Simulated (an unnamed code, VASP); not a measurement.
**SnS2 (Berndtite-2T): VASP beside the unnamed code**

One calculation is typed for both programs; each brings its own data sets. How far apart do they land? The structure shown is the start of the unnamed-code relaxation below; VASP solves that cell, so the two are compared at the walk's first step.

Calculated with the unnamed code; plane waves, with VASP 6.6.1 beside it; PBEsol with D3(BJ).

### 1. The starting structure

Symmetry: P-3m1, No. 164, trigonal system. Conventional cell: a = 3.554 Å, b = 3.554 Å, c = 5.221 Å, α = 90.00°, β = 90.00°, γ = 120.00°. S has 3 Sn at 2.52 Å nearest. Nearest to Sn lie 6 S at 2.52 Å. Farther neighbours and most contacts between anions are not listed.

Structure file:

```cif
data_structure
_symmetry_space_group_name_H-M 'P 1'
_symmetry_Int_Tables_number 1
_cell_length_a 3.5541
_cell_length_b 3.5541
_cell_length_c 5.2213
_cell_angle_alpha 90.000
_cell_angle_beta 90.000
_cell_angle_gamma 120.000
_cell_volume 57.12
loop_
_atom_site_label
_atom_site_type_symbol
_atom_site_fract_x
_atom_site_fract_y
_atom_site_fract_z
_atom_site_occupancy
S1 S 0.33333 0.66667 0.27962 1
S2 S 0.66667 0.33333 0.72038 1
Sn3 Sn 0.00000 0.00000 0.00000 1
```

### 2. The unnamed code: relaxation, PBEsol with D3(BJ)

The unnamed code runs on its PAW soft_1 files.

The two programs are compared at the cell with which this relaxation starts, whose forces are those of its first step.

input.yaml

```yaml
crystal:
  lattice:
    - [3.5541073694, 0.0, 0.0]
    - [-1.7770536847, 3.0779472696, 0.0]
    - [0.0, 0.0, 5.2213226252]
  atoms:
    - { symbol: S, position: [0.3333333333, 0.6666666667, 0.2796198805] }
    - { symbol: S, position: [0.6666666667, 0.3333333333, 0.7203801195] }
    - { symbol: Sn, position: [0.0, 0.0, 0.0] }
kpoints:
  mp_grid: { grid: [12, 12, 8] }
hamiltonian:
  xc: pbesol
  dispersion: d3bj
  pseudopotentials: { kind: paw, paw: { folder: soft_1 }, xc_functional: pbe }
scf:
  occupations: { method: gaussian, width: 0.02 }
output:
  forces: true
  stress: true
  eigenvalues: true
relax:
  adjacent_minimum: "off"
  f_tol: 0.001
  max_steps: 60
  cell: { stress_tol: 0.01, fix: [volume] }
```

Launch:

```console
dft run input.yaml --threads 4 --pin off --max-ram 10240MiB --backend cpu --events-out ev --progress --plain --runs-dir out
```

Numbers of over 12 decimals in the logs are rounded to 6 here.

Output:

```text
Engine: dft, x86_64-unknown-linux-gnu
Pseudopotentials: kind: paw
Pseudopotential: S, paw, valence charge 6, recommended cutoff 420 eV (normal), soft_1/S.paw
Pseudopotential: Sn, paw, valence charge 14, recommended cutoff 420 eV (normal), soft_1/Sn.paw
Functional definition: PBEsol
  exchange = pbesol_x
  correlation = pbesol_c
Crystal: 3 atoms, lattice volume = 57.118 Å³
Basis set: ecut = 420 eV, 1115 PW (Γ), exchange–correlation on 48×48×72 points (8 copies of the dense FFT grid, shifted against one another)
Bands: 17, of which v1, the nominal top of the filled ones, is band 13 counted from 1 (12 counted from 0)
Symmetry: 12 space group operations
Space group: P-3m1 (ITA 164), of the structure as read, at distance tolerance 3.9e-5 Å
k-points: 131 of 1152
Non-local potential: S, projectors of the file, l = 0: 2, l = 1: 2, l = 2: 1
Non-local potential: Sn, projectors of the file, l = 0: 2, l = 1: 2, l = 2: 2, l = 3: 1
PAW form: soft (Blöchl's): semilocal exchange-correlation on the pseudo side does not see the compensation charge
PAW frozen core: S, regenerated for the run's functional, and the local potential with it (the file was generated under x = pbe(κ = 0.804, μ = 0.219515), c = pbe(β = 0.066725))
PAW frozen core: Sn, regenerated for the run's functional, and the local potential with it (the file was generated under x = pbe(κ = 0.804, μ = 0.219515), c = pbe(β = 0.066725))
PAW one-centre angular grid: S, 110 points (default); XC on 64 Gauss nodes
PAW one-centre angular grid: Sn, 590 points (default); XC on 64 Gauss nodes
Initial density: superposition of atomic densities (chi_scale 0.1, normalization cell, long waves kept (reshape's long-wave potential 0.04 eV rms))
Initial wavefunctions: pseudopotential atomic-orbital guess
Functional: x = pbesol(κ = 0.804, μ = 0.123457), c = pbesol(β = 0.046)
SCF iter   1: F=—  HF=-7721.922688 eV  |F-HF|=—  |Δ(HF+E_count)|=         —  Δρ=3.49e-2  dr2=8.74e-1  ethr=3.10e-3  ⟨swp⟩=7.1  Hψ=13979  notcnv=0
preconditioner: auto → Resta (q_TF=auto, 2.393 Å⁻¹)  ε∞=3.3  [insulator: Δε(μ)=0.761 eV  Ē_g=16.500 eV  σ=0.020 eV  W_gap=1.00  n_scr=20 (ndim 8)  ℏωp=25.1 eV  f_vac=0.000  D(μ)=0.00/eV (n_scr^D=0)  ε∞_Penn≈3.3]
SCF iter   2: F=—  HF=-7721.710391 eV  |F-HF|=—  |Δ(HF+E_count)|=   2.12e-1  Δρ=1.78e-2  dr2=1.78e-1  ethr=3.10e-3  ⟨swp⟩=2.0  Hψ=3800  notcnv=0
SCF iter   3: F=—  HF=-7721.671472 eV  |F-HF|=—  |Δ(HF+E_count)|=   3.89e-2  Δρ=3.68e-3  dr2=5.13e-3  ethr=6.86e-4  ⟨swp⟩=2.1  Hψ=3453  notcnv=0
SCF iter   4: F=—  HF=-7721.672047 eV  |F-HF|=—  |Δ(HF+E_count)|=   5.75e-4  Δρ=8.76e-4  dr2=5.49e-4  ethr=1.97e-5  ⟨swp⟩=2.2  Hψ=4489  notcnv=0
SCF iter   5: F=—  HF=-7721.672030 eV  |F-HF|=—  |Δ(HF+E_count)|=   1.75e-5  Δρ=2.64e-4  dr2=4.76e-5  ethr=2.11e-6  ⟨swp⟩=2.0  Hψ=3934  notcnv=0
SCF iter   6: F=—  HF=-7721.672067 eV  |F-HF|=—  |Δ(HF+E_count)|=   3.66e-5  Δρ=1.06e-4  dr2=1.17e-5  ethr=1.83e-7  ⟨swp⟩=2.9  Hψ=4524  notcnv=0
SCF iter   7: F=—  HF=-7721.672063 eV  |F-HF|=—  |Δ(HF+E_count)|=   3.28e-6  Δρ=2.52e-5  dr2=5.55e-7  ethr=4.50e-8  ⟨swp⟩=2.5  Hψ=3416  notcnv=0
SCF iter   8: F=-7721.672063 eV  HF=-7721.672063 eV  |F-HF|=9.15e-9  |Δ(HF+E_count)|=   3.02e-8  Δρ=3.71e-6  dr2=8.51e-9  ethr=3.85e-10  ⟨swp⟩=7.3  Hψ=12163  notcnv=0
SCF 1 converged in 8 iterations: F = -7721.672063 eV  dr2 = 8.51e-9
  greatest PAW one-centre occupation: 0.994 electrons in one spin orbital (limit 2), on the Sn atom at site 2 (counted from 0), in its partial waves of l = 2
relax step   1: F+E_penalty+E_count = -7721.67206329 eV  Δ(F+E_penalty+E_count) = +0.000e0 eV  max|allowed force component| = 2.026e-1 eV/Å  Δτ_max = 0.0000 Å  P = +7.246 GPa  Ω = 57.118 Å³  fix = [volume]  reactions: volume +7.246 GPa  (8 SCF iters, dr2 threshold 1.00e-7 eV, accepted)
[...]
relax step   2: F+E_penalty+E_count = -7721.67382770 eV  Δ(F+E_penalty+E_count) = -1.764e-3 eV  max|allowed force component| = 1.500e-1 eV/Å  Δτ_max = 0.0280 Å  P = +5.841 GPa  Ω = 57.118 Å³  energy of the carried Pulay correction = -1.297e-18 eV  fix = [volume]  reactions: volume +5.841 GPa  (5 SCF iters, dr2 threshold 3.00e-7 eV, accepted)
[...]
relax step   3: F+E_penalty+E_count = -7721.67577011 eV  Δ(F+E_penalty+E_count) = -1.942e-3 eV  max|allowed force component| = 3.663e-3 eV/Å  Δτ_max = 0.0094 Å  P = +6.308 GPa  Ω = 57.118 Å³  fix = [volume]  reactions: volume +6.308 GPa  (4 SCF iters, dr2 threshold 3.00e-7 eV, accepted)
[...]
relax step   4: F+E_penalty+E_count = -7721.67577765 eV  Δ(F+E_penalty+E_count) = -7.542e-6 eV  max|allowed force component| = 3.820e-4 eV/Å  Δτ_max = 0.0000 Å  P = +6.310 GPa  Ω = 57.118 Å³  energy of the carried Pulay correction = +2.594e-18 eV  fix = [volume]  reactions: volume +6.310 GPa  (4 SCF iters, dr2 threshold 5.63e-9 eV, accepted)
[...]
relax step   5: F+E_penalty+E_count = -7721.67577744 eV  Δ(F+E_penalty+E_count) = +2.084e-7 eV  max|allowed force component| = 3.814e-4 eV/Å  Δτ_max = 0.0000 Å  P = +6.309 GPa  Ω = 57.118 Å³  fix = [volume]  reactions: volume +6.309 GPa  stress off target by 7.13e-3 GPa on what of the cell is left free  SCF on the basis re-selected at this cell (its energy is not comparable with the rows above)  (6 SCF iters)
basis re-selected at this cell: Δ(F+E_penalty+E_count) = +2.084e-7 eV, ΔP = -0.000 GPa vs the last step (what re-selecting the basis moved, of the pressure what is left beyond the Pulay correction that the steps carried, after the strain that the cell walked since its last selection, with what the two solves' SCF thresholds leave and, on support functions, any second-order correction that the steps lacked; it is no m [...]
SCF converged after 6 iterations
Free energy (F): -7721.675777 eV
Harris-Foulkes:  -7721.675777 eV  (|F-HF|=1.82e-12)
Internal energy: -7721.675777 eV  (E = F + TS)
E sigma→0 (E₀):  -7721.675777 eV
Fermi energy:    10.007352 eV
--- Per-component energies (eV) ---
  E_band       = -58.616305
  E_kinetic    = 384.067490
  E_local      = -1393.507835  (includes V_loc(G=0)·N_el)
  E_nonlocal   = 217.630791
  E_hartree    = 663.626813
  E_xc         = -302.040826
  E_vxc        = -247.536311  (∫ρ·V_xc dr)
  E_paw        = -5483.129667  (= ΣΔE_a)
  E_vpaw       = -346.524369  (= ΣTr[D̂ρ^β])
  E_aug_tail   = 0.000299  (compensation charges beyond the density's cutoff)
  E_ewald      = -1807.705698
  E_disp       = -1.025882  (pairwise vdW)
  E_core_change = 0.408738  (= ΣΔE_core)
  E_smearing   = -0.000000  (= −TS)
  E_closure    = -0.000000  (closes the sum)
  Σ components = -7721.675777   (vs F -7721.675777, Δ=0.00e0)
--- Forces (eV/Å), atoms counted from 1 ---
  atom   1  S      0.00000000    -0.00000000     0.00038143
  atom   2  S     -0.00000000     0.00000000    -0.00038143
  atom   3  Sn     0.00000000    -0.00000000     0.00000000
  max |Σ_I F_I| component: 3.70e-17 eV/Å
--- Stress (GPa, compression-positive) ---
        6.313030      -0.000000       0.000000
       -0.000000       6.313030      -0.000000
        0.000000      -0.000000       6.302340
  P = ⅓ Tr σ = 6.3095 GPa (63.095 kbar)
--- Band table (eV; the first three rows and the last of 131) ---
  k-point 0: bands = [... 9 lower, 8.3435, 8.3910, 8.3910, 9.7309, 11.2079, 12.5276, 14.7254, 14.7254]
  k-point 1: bands = [... 9 lower, 8.2182, 8.5447, 8.5447, 9.1753, 11.6059, 12.5927, 14.5846, 14.5846]
  k-point 2: bands = [... 9 lower, 8.1121, 8.1441, 8.7222, 8.7222, 12.1819, 12.7587, 14.2786, 14.2786]
  k-point 130: bands = [... 9 lower, 4.0012, 4.5487, 9.2501, 9.2501, 12.8325, 14.1045, 14.1045, 15.7408]
--- Relaxed structure (4 steps of the walk, 4 accepted, 1 SCFs on fresh bases) ---
  F+E_penalty+E_count = -7721.67577744 eV   max|allowed force component| = 3.814e-4 eV/Å   (the final SCF, on the basis selected at the relaxed cell)
  cell:  # Å, volume = 57.1179 Å³
    - [3.565270, 0, -1.4265233331541166e-18]
    - [-1.782635, 3.087614, 7.132616665770597e-19]
    - [-2.095698801616385e-18, 0, 5.188679]
  atoms:
    - { symbol: S, position: [0.333333, 0.666667, 0.283187] }
    - { symbol: S, position: [0.666667, 0.333333, 0.716813] }
    - { symbol: Sn, position: [0, 0, 2.214381404860675e-19] }
```

Elapsed: 18 s, on 4 threads of AMD EPYC (Zen 3), shared host; peak memory 0.46 GiB.

The column dr2 measures how far the density is from self-consistency, as an energy; F and HF (Harris–Foulkes) agree once it is small.

### 3. VASP: single point, PBEsol with D3(BJ), start cell, pair 1

The same cell, functional, mesh and smearing now go to VASP, with its own data sets.

Lines of VASP's logs that name or quote its potential files are left out.

INCAR

```
SYSTEM = SnS2
PREC = Accurate
ENCUT = 400
EDIFF = 1E-06
NELM = 120
ISMEAR = 0
SIGMA = 0.02
LREAL = .FALSE.
ALGO = Normal
GGA = PS
IVDW = 12
NBANDS = 19
LORBIT = 11
LWAVE = .FALSE.
LCHARG = .FALSE.
ISIF = 2
LASPH = .TRUE.
GGA_COMPAT = .FALSE.
EFERMI = MIDGAP
KPAR = 2
```

POSCAR

```
SnS2
1.0
    3.5541070000      0.0000000000      0.0000000000
   -1.7770540000      3.0779470000      0.0000000000
    0.0000000000      0.0000000000      5.2213230000
S Sn
2 1
Direct
    0.3333334813      0.6666667750      0.2796199354
    0.6666668001      0.3333332250      0.7203800646
    0.0000000000      0.0000000000      0.0000000000
```

KPOINTS

```
Automatic mesh
0
Gamma
12 12 8
0 0 0
```

The projector-augmented-wave data sets are S and Sn_d (PBE family, release 64).

Launch:

```console
mpirun -np 2 vasp_std
```

Output:

```text
[banner, memory and clock lines left out]
running    2 mpi-ranks, on    1 nodes
 distrk:  each k-point on    1 cores,    2 groups
 distr:  one band on    1 cores,    1 groups

 POSCAR found type information on POSCAR S Sn
 POSCAR found :  2 types and       3 ions
|                                                                             |
|               ----> ADVICE to this user running VASP <----                  |
|                                                                             |
|     You enforced a specific xc type in the INCAR file but a different       |
|     [... a line on the potential file left out ...]
|     I HOPE YOU KNOW WHAT YOU ARE DOING!                                     |
|                                                                             |

 LDA part: xc-table for (Slater+PW92), standard interpolation
 POSCAR, INCAR and KPOINTS ok, starting setup
 FFT: planning ... GRIDC
 FFT: planning ... GRID_SOFT
 FFT: planning ... GRID
 WAVECAR not read
 entering main loop
       N       E                     dE             d eps       ncg     rms          rms(c)
DAV:   1     0.186435504795E+03    0.18644E+03   -0.10911E+04  5155   0.146E+03
DAV:   2     0.527711618844E+01   -0.18116E+03   -0.17502E+03  5362   0.374E+02
DAV:   3    -0.138569516201E+02   -0.19134E+02   -0.18719E+02  6225   0.109E+02
DAV:   4    -0.144421468954E+02   -0.58520E+00   -0.58408E+00  6065   0.198E+01
DAV:   5    -0.144580252599E+02   -0.15878E-01   -0.15876E-01  7045   0.331E+00    0.106E+01
DAV:   6    -0.140567720963E+02    0.40125E+00   -0.74456E-01  7550   0.108E+01    0.715E+00
DAV:   7    -0.140176429809E+02    0.39129E-01   -0.29342E-01  6638   0.407E+00    0.155E+00
DAV:   8    -0.140134577128E+02    0.41853E-02   -0.33579E-02  6581   0.193E+00    0.710E-01
DAV:   9    -0.140133572133E+02    0.10050E-03   -0.24675E-03  5602   0.347E-01    0.160E-01
DAV:  10    -0.140133527773E+02    0.44360E-05   -0.28040E-04  6692   0.137E-01    0.843E-02
DAV:  11    -0.140133643053E+02   -0.11528E-04   -0.19219E-05  5536   0.299E-02    0.245E-02
DAV:  12    -0.140133673151E+02   -0.30098E-05   -0.27566E-06  5697   0.121E-02    0.137E-02
DAV:  13    -0.140133674375E+02   -0.12241E-06   -0.38886E-07  3607   0.627E-03
   1 F= -.15038706E+02 E0= -.15038706E+02  d E =-.199937-113
```

Parts of OUTCAR (step 3):

```text
ion  position               nearest neighbor table
   1  0.333  0.667  0.280-   3 2.52   3 2.52   3 2.52
   2  0.667  0.333  0.720-   3 2.52   3 2.52   3 2.52
   3  0.000  0.000  0.000-   2 2.52   1 2.52   1 2.52   2 2.52   1 2.52   2 2.52

  LATTYP: Found a hexagonal cell.
 ALAT       =     3.5541070000
 C/A-ratio  =     1.4690956125

 Subroutine GETGRP returns: Found 12 space group operations
 (whereof 12 operations were pure point group operations)

The static configuration has the point symmetry D_3d.

 Found    131 irreducible k-points:

   k-points           NKPTS =    131   k-points in BZ     NKDIM =    131   number of bands    NBANDS=     19

   dimension x,y,z NGX =    24 NGY =   24 NGZ =   36
   dimension x,y,z NGXF=    48 NGYF=   48 NGZF=   72

   ENCUT  =  400.0 eV  29.40 Ry    5.42 a.u.   5.80  5.80  8.51*2*pi/ulx,y,z

   NELECT =      26.0000    total number of electrons

 k-points in reciprocal lattice and weights: Automatic mesh
   0.00000000  0.00000000  0.00000000       0.001
   0.08333333 -0.00000000  0.00000000       0.005
   0.16666667 -0.00000000  0.00000000       0.005
   0.25000000 -0.00000000  0.00000000       0.005
   0.33333333 -0.00000000  0.00000000       0.005
   0.41666667 -0.00000000  0.00000000       0.005
   0.50000000 -0.00000000  0.00000000       0.003
   0.08333333  0.08333333  0.00000000       0.005
   0.16666667  0.08333333  0.00000000       0.010
[...]
0.33333333  0.25000000  0.50000000       0.010
   0.33333333  0.33333333  0.50000000       0.002

 average (electrostatic) potential at core
       1 -83.8093       2 -83.8093       3 -99.3910

 E-fermi :   7.8235

 k-point     1 :       0.0000    0.0000    0.0000
  band No.  band energies     occupation
    ...
      9       6.1640      2.00000
     10       6.1640      2.00000
     11       6.1753      2.00000
     12       6.1753      2.00000
     13       7.4699      2.00000
     14       9.1106      0.00000
     15      10.3294      0.00000
     16      12.5302      0.00000
     17      12.5302      0.00000
     18      16.1342      0.00000
    ...

 k-point     2 :       0.0833   -0.0000    0.0000
  band No.  band energies     occupation
    ...
      9       5.1846      2.00000
     10       5.6421      2.00000
     11       6.0023      2.00000
     12       6.5616      2.00000
     13       7.5058      2.00000
     14       9.6487      0.00000
     15      10.7496      0.00000
     16      12.2333      0.00000
     17      12.6390      0.00000
     18      15.7241      0.00000
    ...

 k-point     3 :       0.1667   -0.0000    0.0000
  band No.  band energies     occupation
    ...
      9       3.8285      2.00000
     10       5.0720      2.00000
     11       5.1819      2.00000
     12       6.7718      2.00000
     13       7.3479      2.00000
     14      10.1771      0.00000
     15      11.3221      0.00000
     16      12.3487      0.00000
     17      12.8325      0.00000
     18      14.5117      0.00000
    ...

 Edisp (eV)   -1.02534

  Total       2.55286     2.55286     2.58614    -0.00000     0.00000     0.00000
  in kB      71.60851    71.60851    72.54205    -0.00001     0.00000     0.00000
  external pressure =       71.92 kB  Pullay stress =        0.00 kB

  energy-cutoff  :      400.00
  volume of cell :       57.12
      direct lattice vectors                 reciprocal lattice vectors
     3.554107000  0.000000000  0.000000000     0.281364630  0.162445988  0.000000000
    -1.777054000  3.077947000  0.000000000     0.000000000  0.324891884  0.000000000
     0.000000000  0.000000000  5.221323000     0.000000000  0.000000000  0.191522340

 POSITION                                       TOTAL-FORCE (eV/Angst)
 -----------------------------------------------------------------------------------
      0.00000      2.05197      1.45999         0.000000      0.000000      0.197904
      1.77705      1.02598      3.76134        -0.000000     -0.000000     -0.197904
      0.00000      0.00000      0.00000        -0.000000      0.000000      0.000000
 -----------------------------------------------------------------------------------
    total drift:                               -0.000496     -0.000000     -0.000000

  FREE ENERGIE OF THE ION-ELECTRON SYSTEM (eV)
  ---------------------------------------------------
  free  energy   TOTEN  =       -15.0387059331 eV

  energy  without entropy=      -15.0387059331  energy(sigma->0) =      -15.03870593

 total charge
# of ion       s       p       d       tot
------------------------------------------
    1        1.367   2.339   0.000   3.705
    2        1.367   2.339   0.000   3.705
    3        1.028   1.141  10.187  12.356
--------------------------------------------------
tot          3.762   5.819  10.187  19.767

[... 3 further parts left out ...]
```

The run ends at a pressure of 7.19 GPa, with forces up to 0.20 eV/Å.

### 4. Differences

Known differences besides the potentials themselves: the cutoff is 420 eV in the unnamed code and 400 eV in VASP; the unnamed code makes its cores anew for this functional, VASP keeps those of its PBE data sets. Total energies have different zeros and are not compared.

Forces (eV/Å; atoms numbered as in POSCAR):

```
atom       unnamed x, y, z          VASP x, y, z
  S1   0.000, 0.000, 0.203   0.000, 0.000, 0.198
  S2  0.000, 0.000, -0.203  0.000, 0.000, -0.198
 Sn3   0.000, 0.000, 0.000   0.000, 0.000, 0.000
```

The forces differ by 2.2 meV/Å r.m.s., which is 2.4 % of the r.m.s. force of 0.093 eV/Å (both taken over all components).

### 5. The unnamed code: relaxation, PBEsol with D3(BJ)

The two programs are compared at the cell with which this relaxation starts, whose forces are those of its first step. The cell compared in this pair holds 58.39 Å³, against 57.12 Å³ for the pair before.

The structure compared here is the start of the unnamed-code relaxation; VASP solves that cell, so the two are compared at the walk's first step.

input.yaml, the sections that differ from step 2:

```yaml
crystal:
  lattice:
    - [3.5681259335, 0.0, 0.0]
    - [-1.7840629668, 3.0900877023, 0.0]
    - [0.0, 0.0, 5.2954952936]
  atoms:
    - { symbol: S, position: [0.3333333333, 0.6666666667, 0.2759525984] }
    - { symbol: S, position: [0.6666666667, 0.3333333333, 0.7240474016] }
    - { symbol: Sn, position: [0.0, 0.0, 0.0] }
# kpoints, hamiltonian, scf, output, relax: as in step 2
```

Launch:

```console
dft run input.yaml --threads 4 --pin off --max-ram 10240MiB --backend cpu --events-out ev --progress --plain --runs-dir out
```

Output:

```text
[...]
Crystal: 3 atoms, lattice volume = 58.387 Å³
Basis set: ecut = 420 eV, 1139 PW (Γ), exchange–correlation on 48×48×72 points (8 copies of the dense FFT grid, shifted against one another)
Bands: 17, of which v1, the nominal top of the filled ones, is band 13 counted from 1 (12 counted from 0)
Symmetry: 12 space group operations
[...]
k-points: 131 of 1152
[...]
--- Relaxed structure (4 steps of the walk, 4 accepted, 1 SCFs on fresh bases) ---
[...]
cell:  # Å, volume = 58.3872 Å³
    - [3.580241, 2.8965585783029504e-11, -4.468486417625844e-19]
    - [-1.790121, 3.100580, -4.468486417688384e-19]
    - [-6.631730279362802e-19, -1.1486493786271106e-18, 5.259716]
  atoms:
    - { symbol: S, position: [0.333333, 0.666667, 0.279620] }
    - { symbol: S, position: [0.666667, 0.333333, 0.720380] }
    - { symbol: Sn, position: [0, 0, 0] }
[key lines of the parts left out:]
SCF converged after 6 iterations
Free energy (F): -7721.718668 eV
Fermi energy:    9.663097 eV
P = ⅓ Tr σ = 4.5724 GPa (45.724 kbar)
```

It took 18 s on 4 threads of AMD EPYC (Zen 3), shared host; peak memory 0.46 GiB.

(Part 1 of 2 ends here.)

[Lines on the potential files, build, host, timing and source positions are cut from VASP's logs without a mark.]

[Logs are printed without paths, hosts, clocks, repeated set-up lines and the standing remarks that a program may print on its own settings, such as how far it seeks lower states.]

[Hosts, paths, dates, database ids (printed as entryN), source tags and the programs' standing remarks are cut or masked in the printed files.]

[VASP runs that did not converge can be left out without a line of their own.]
